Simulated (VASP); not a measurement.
# Settings for Ni₃Si: density of states

Ni₃Si, Pm-3m (no. 221), 4 atoms in the cell. PBEsol, DFT+U; PAW potentials Ni, Si (PBE set). VASP 6.6.1.

Wanted: density of states by 0.5 eV bins within 8 %; centre of the states within 12 eV below the valence top within 0.03 eV; states at the Fermi level within 8 %.

What the run is for: density of states; Accuracy asked: standard; k mesh of the density: 9 × 9 × 9.

Centre of the states within 12 eV below the valence top: counted from the Fermi level.

POSCAR:
```
SiNi3
1.0
    3.5420000000      0.0000000000      0.0000000000
    0.0000000000      3.5420000000      0.0000000000
    0.0000000000      0.0000000000      3.5420000000
Ni Si
3 1
Direct
    0.5000000000      0.5000000000      0.0000000000
    0.5000000000      0.0000000000      0.5000000000
    0.0000000000      0.5000000000      0.5000000000
    0.0000000000      0.0000000000      0.0000000000
```

The series start from Plane-wave cutoff (eV): 310; k-point mesh: 10 × 10 × 10; Energy points (NEDOS): 2001; Occupations for the DOS: ISMEAR=-5; Electronic threshold (eV): 1e-6; Precision mode (PREC): Accurate. Each series keeps the choices made before it, and each single choice may use up half of a tolerance. Times cover all steps of a run.

## Plane-wave cutoff (eV)

| Plane-wave cutoff (eV) | Density of states by 0.5 eV bins, largest deviation against the largest value | Centre of the states within 12 eV below the valence top (eV) | States at the Fermi level (states/eV/atom) | Time (s) |
|---|---|---|---|---|
| 220 | 11 % | -2.678 | 0.3495 | 39 |
| 270 | 2.9 % | -2.766 | 0.3355 | 48 |
| 310 | 2.8 % | -2.763 | 0.3305 | 54 |
| 350 | 1.6 % | -2.748 | 0.354 | 71 |
| 430 | 0.51 % | -2.735 | 0.3468 | 84 |
| 540 (reference) | 0 % | -2.731 | 0.3425 | 130 |

Chosen: 430, the loosest value from which every tighter one stays within half of the tolerance.

## k-point mesh

| k-point mesh | Density of states by 0.5 eV bins, largest deviation against the largest value | Centre of the states within 12 eV below the valence top (eV) | States at the Fermi level (states/eV/atom) | Time (s) |
|---|---|---|---|---|
| 4 × 4 × 4 | 8.6 % | -2.777 | 0.1925 | 52 |
| 6 × 6 × 6 | 3.6 % | -2.757 | 0.2414 | 59 |
| 7 × 7 × 7 | 2.5 % | -2.734 | 0.3079 | 55 |
| 9 × 9 × 9 | 2.1 % | -2.729 | 0.3331 | 66 |
| 10 × 10 × 10 | 1.2 % | -2.735 | 0.3468 | 84 |
| 12 × 12 × 12 | 1.2 % | -2.737 | 0.3597 | 82 |
| 15 × 15 × 15 | 0.57 % | -2.740 | 0.3615 | 101 |
| 18 × 18 × 18 | 0.82 % | -2.740 | 0.3344 | 136 |
| 23 × 23 × 23 (reference) | 0 % | -2.740 | 0.3561 | 198 |

Chosen: 23 × 23 × 23; the next looser run is off by more than half of the tolerance, so convergence isn't shown beyond this value.

## Energy points (NEDOS)

| Energy points (NEDOS) | Density of states by 0.5 eV bins, largest deviation against the largest value | Centre of the states within 12 eV below the valence top (eV) | States at the Fermi level (states/eV/atom) | Time (s) |
|---|---|---|---|---|
| 301 | 26 % | -2.659 | 0.4251 | 222 |
| 501 | 13 % | -2.704 | 0.4081 | 209 |
| 1001 | 3.6 % | -2.733 | 0.398 | 199 |
| 2001 | 0.53 % | -2.740 | 0.3561 | 198 |
| 4001 (reference) | 0 % | -2.742 | 0.3661 | 216 |

Chosen: 2001.

## Occupations for the DOS

| Occupations for the DOS | Density of states by 0.5 eV bins, largest deviation against the largest value | Centre of the states within 12 eV below the valence top (eV) | States at the Fermi level (states/eV/atom) | Time (s) |
|---|---|---|---|---|
| ISMEAR=-5 | 0 % | -2.740 | 0.3561 | 198 |
| ISMEAR=-4 | 0 % | -2.740 | 0.3561 | 203 |
| ISMEAR=0 SIGMA=0.05 | 1.1 % | -2.747 | 0.4065 | 188 |
| ISMEAR=0 SIGMA=0.1 | 3.1 % | -2.763 | 0.3405 | 194 |
| ISMEAR=-15 SIGMA=0.025 | 0.65 % | -2.748 | 0.3561 | 201 |
| ISMEAR=1 SIGMA=0.1 | 1.4 % | -2.743 | 0.3899 | 180 |

Chosen: ISMEAR=-5; no other choice that stays within half of the tolerance saves 30 % of the time.

## Electronic threshold (eV)

| Electronic threshold (eV) | Density of states by 0.5 eV bins, largest deviation against the largest value | Centre of the states within 12 eV below the valence top (eV) | States at the Fermi level (states/eV/atom) | Time (s) |
|---|---|---|---|---|
| 0.001 | 1.4 % | -2.748 | 0.384 | 150 |
| 0.0001 | 0.32 % | -2.743 | 0.3557 | 164 |
| 1e-5 | 0.14 % | -2.742 | 0.3915 | 183 |
| 1e-6 (reference) | 0 % | -2.740 | 0.3561 | 198 |

Chosen: 1e-6; the next looser run is off by more than half of the tolerance, so convergence isn't shown beyond this value.

## Precision mode (PREC)

| Precision mode (PREC) | Density of states by 0.5 eV bins, largest deviation against the largest value | Centre of the states within 12 eV below the valence top (eV) | States at the Fermi level (states/eV/atom) | Time (s) |
|---|---|---|---|---|
| Normal | 0.028 % | -2.740 | 0.3563 | 131 |
| Accurate (reference) | 0 % | -2.740 | 0.3561 | 198 |

Chosen: Normal.

## All choices together

| Input | Density of states by 0.5 eV bins, largest deviation against the largest value | Centre of the states within 12 eV below the valence top (eV) | States at the Fermi level (states/eV/atom) | Time (s) |
|---|---|---|---|---|
| the program's defaults but for cutoff and precision (naive) | 21 % | -2.788 | 0.5603 | 35 |
| chosen settings | 0.38 % | -2.740 | 0.3563 | 131 |
| reference settings throughout | 0 % | -2.741 | 0.3868 | 303 |

The chosen settings stay within the tolerance of the reference run, but the reference itself isn't shown to be converged in: k-point mesh, Electronic threshold (eV).

## The input

INCAR.step1:
```
ALGO = Normal ; EDIFF = 1E-6
ENCUT = 430 ; GGA = PS
GGA_COMPAT = F ; ISMEAR = 1
ISPIN = 2 ; KPAR = 2
LASPH = T ; LCHARG = T
LDAU = T ; LDAUJ = 0 0
LDAUL = 2 -1 ; LDAUTYPE = 2
LDAUU = 6 0 ; LMAXMIX = 4
LORBIT = 11 ; LREAL = F
LWAVE = F ; MAGMOM = 1 1 1 0
NBANDS = 43 ; NELM = 200
PREC = Normal ; SIGMA = 0.1
```

INCAR.step2, as INCAR.step1 but for:
```
- ISMEAR = 1
- LCHARG = T
- SIGMA = 0.1
+ EMAX = 17.051
+ EMIN = -7.949
+ ICHARG = 11
+ ISMEAR = -5
+ LCHARG = F
+ NEDOS = 2001
```

KPOINTS.step1:
```
k-points
0
Gamma
  9 9 9
```

KPOINTS.step2:
```
Automatic mesh
0
Gamma
  23 23 23
  0 0 0
```

Commands (each step's output is kept before the next begins):
```
cat potpaw_PBE.64/Ni/POTCAR potpaw_PBE.64/Si/POTCAR > POTCAR
cp INCAR.step1 INCAR
cp KPOINTS.step1 KPOINTS
mpirun -np 2 vasp_std > vasp.out
cp INCAR.step2 INCAR
cp KPOINTS.step2 KPOINTS
mpirun -np 2 vasp_std > vasp.out
```

Limits: The moments start parallel; another order may lie lower; U on an itinerant metal swells the cell and the moments, so these show the settings, not the material.

The chosen input took VASP 6.6.1 131 s on 2 cores (AMD EPYC 9R45 (Zen 5)), a shared host.

## An input that fails: broadening that wipes out the structure

It runs to its end, but against the unchanged starting input it is off by 23 % in the density of states by 0.5 eV bins, 0.185 eV in the centre of the states within 12 eV below the valence top, 48 % in the states at the Fermi level.

Changes against the starting input:
```
(step 2)
- ISMEAR = -5
- NELM = 200
+ ISMEAR = 0
+ NELM = 96
+ SIGMA = 0.5
```
